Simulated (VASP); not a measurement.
**Hf8O17 (a cell with a defect): single point with PBE**

The system is Hf8O17 (a cell with a defect).

```
Hf O
1.0
     0.00000    5.06970    5.10173
     5.29432    0.00000    5.10173
     5.29432    5.06970    0.00000
Hf O
8 17
Direct
  0.26838 0.99674 0.02468
  0.71276 0.52567 0.51936
  0.25270 0.47714 0.01251
  0.78865 0.97020 0.49446
  0.24526 0.00922 0.50403
  0.73427 0.52528 0.04532
  0.27373 0.51238 0.45994
  0.78164 0.02993 0.94927
  0.05207 0.31608 0.02136
  0.54621 0.84120 0.54568
  0.40344 0.44614 0.69705
  0.89942 0.96988 0.17212
  0.22367 0.32898 0.35271
  0.63230 0.87681 0.85157
  0.32633 0.66339 0.10066
  0.85390 0.17037 0.59790
  0.12777 0.89313 0.38623
  0.65860 0.37787 0.89785
  0.42954 0.10375 0.11030
  0.92767 0.60404 0.59220
  0.19112 0.11534 0.74945
  0.52345 0.67035 0.29676
  0.08194 0.78946 0.81217
  0.60726 0.28470 0.34432
  0.90484 0.58084 0.19523
```

```yaml
Program: VASP 6.6.1
Task: single point
Functional: PBE
Potentials_or_basis: VASP PAW PBE potentials, release 64 (Hf_pv, O)
Cutoff: 520 eV
k_mesh: 1 × 1 × 1
Occupations: fermi-dirac, width 0.01 eV
Spin: no spin polarisation
Dipole_correction: no
Charge: -2
Further_INCAR_settings: ALGO = Normal; EDIFF = 1e-06; NBANDS = 109; NELECT = 184.0
```

```json
{
 "Largest force": "0.423 eV/Å"
}
```

Forces on the atoms (eV/Å):
```
Hf   0.049  0.058  0.013
Hf   0.045 -0.115 -0.059
Hf   0.085 -0.035 -0.103
Hf  -0.148 -0.009  0.001
Hf   0.035 -0.020  0.021
Hf   0.138  0.045 -0.189
Hf  -0.121 -0.032  0.034
Hf   0.002 -0.025  0.152
O    0.230  0.171 -0.128
O   -0.066  0.001 -0.023
O   -0.066  0.054 -0.143
O   -0.021 -0.041  0.025
O   -0.095 -0.238  0.002
O   -0.027  0.157  0.053
O   -0.022  0.018  0.046
O   -0.027  0.034  0.056
O    0.025 -0.025 -0.026
O   -0.084  0.004 -0.040
O   -0.065  0.052 -0.037
O   -0.012 -0.008  0.045
O    0.023  0.076  0.342
O   -0.046  0.004 -0.420
O    0.016  0.135  0.367
O   -0.068  0.012 -0.099
O    0.219 -0.275  0.108
```

Levels at points of the mesh, in eV from the Fermi level:
```tsv
k point	band 88	band 89	band 90	band 91	band 92	band 93	band 94	band 95	band 96	band 97
(0.00, 0.00, 0.00)	-0.76	-0.62	-0.54	-0.48	-0.33	3.94	4.18	4.36	4.47	4.62
```

Run time: 95 s on 1 thread of Intel Xeon 8481C, on a shared host, peak memory 0.39 GiB.

Caveat: the k points lie up to 1.06 Å⁻¹ apart, too coarse for converged energies, forces and pressures; the cell carries a net charge on a neutralising background, which shifts energy and pressure; the cell is charged against a uniform background, so pressure and absolute levels hang on convention; spin-orbit coupling is left out, which moves the levels of the heavy elements.
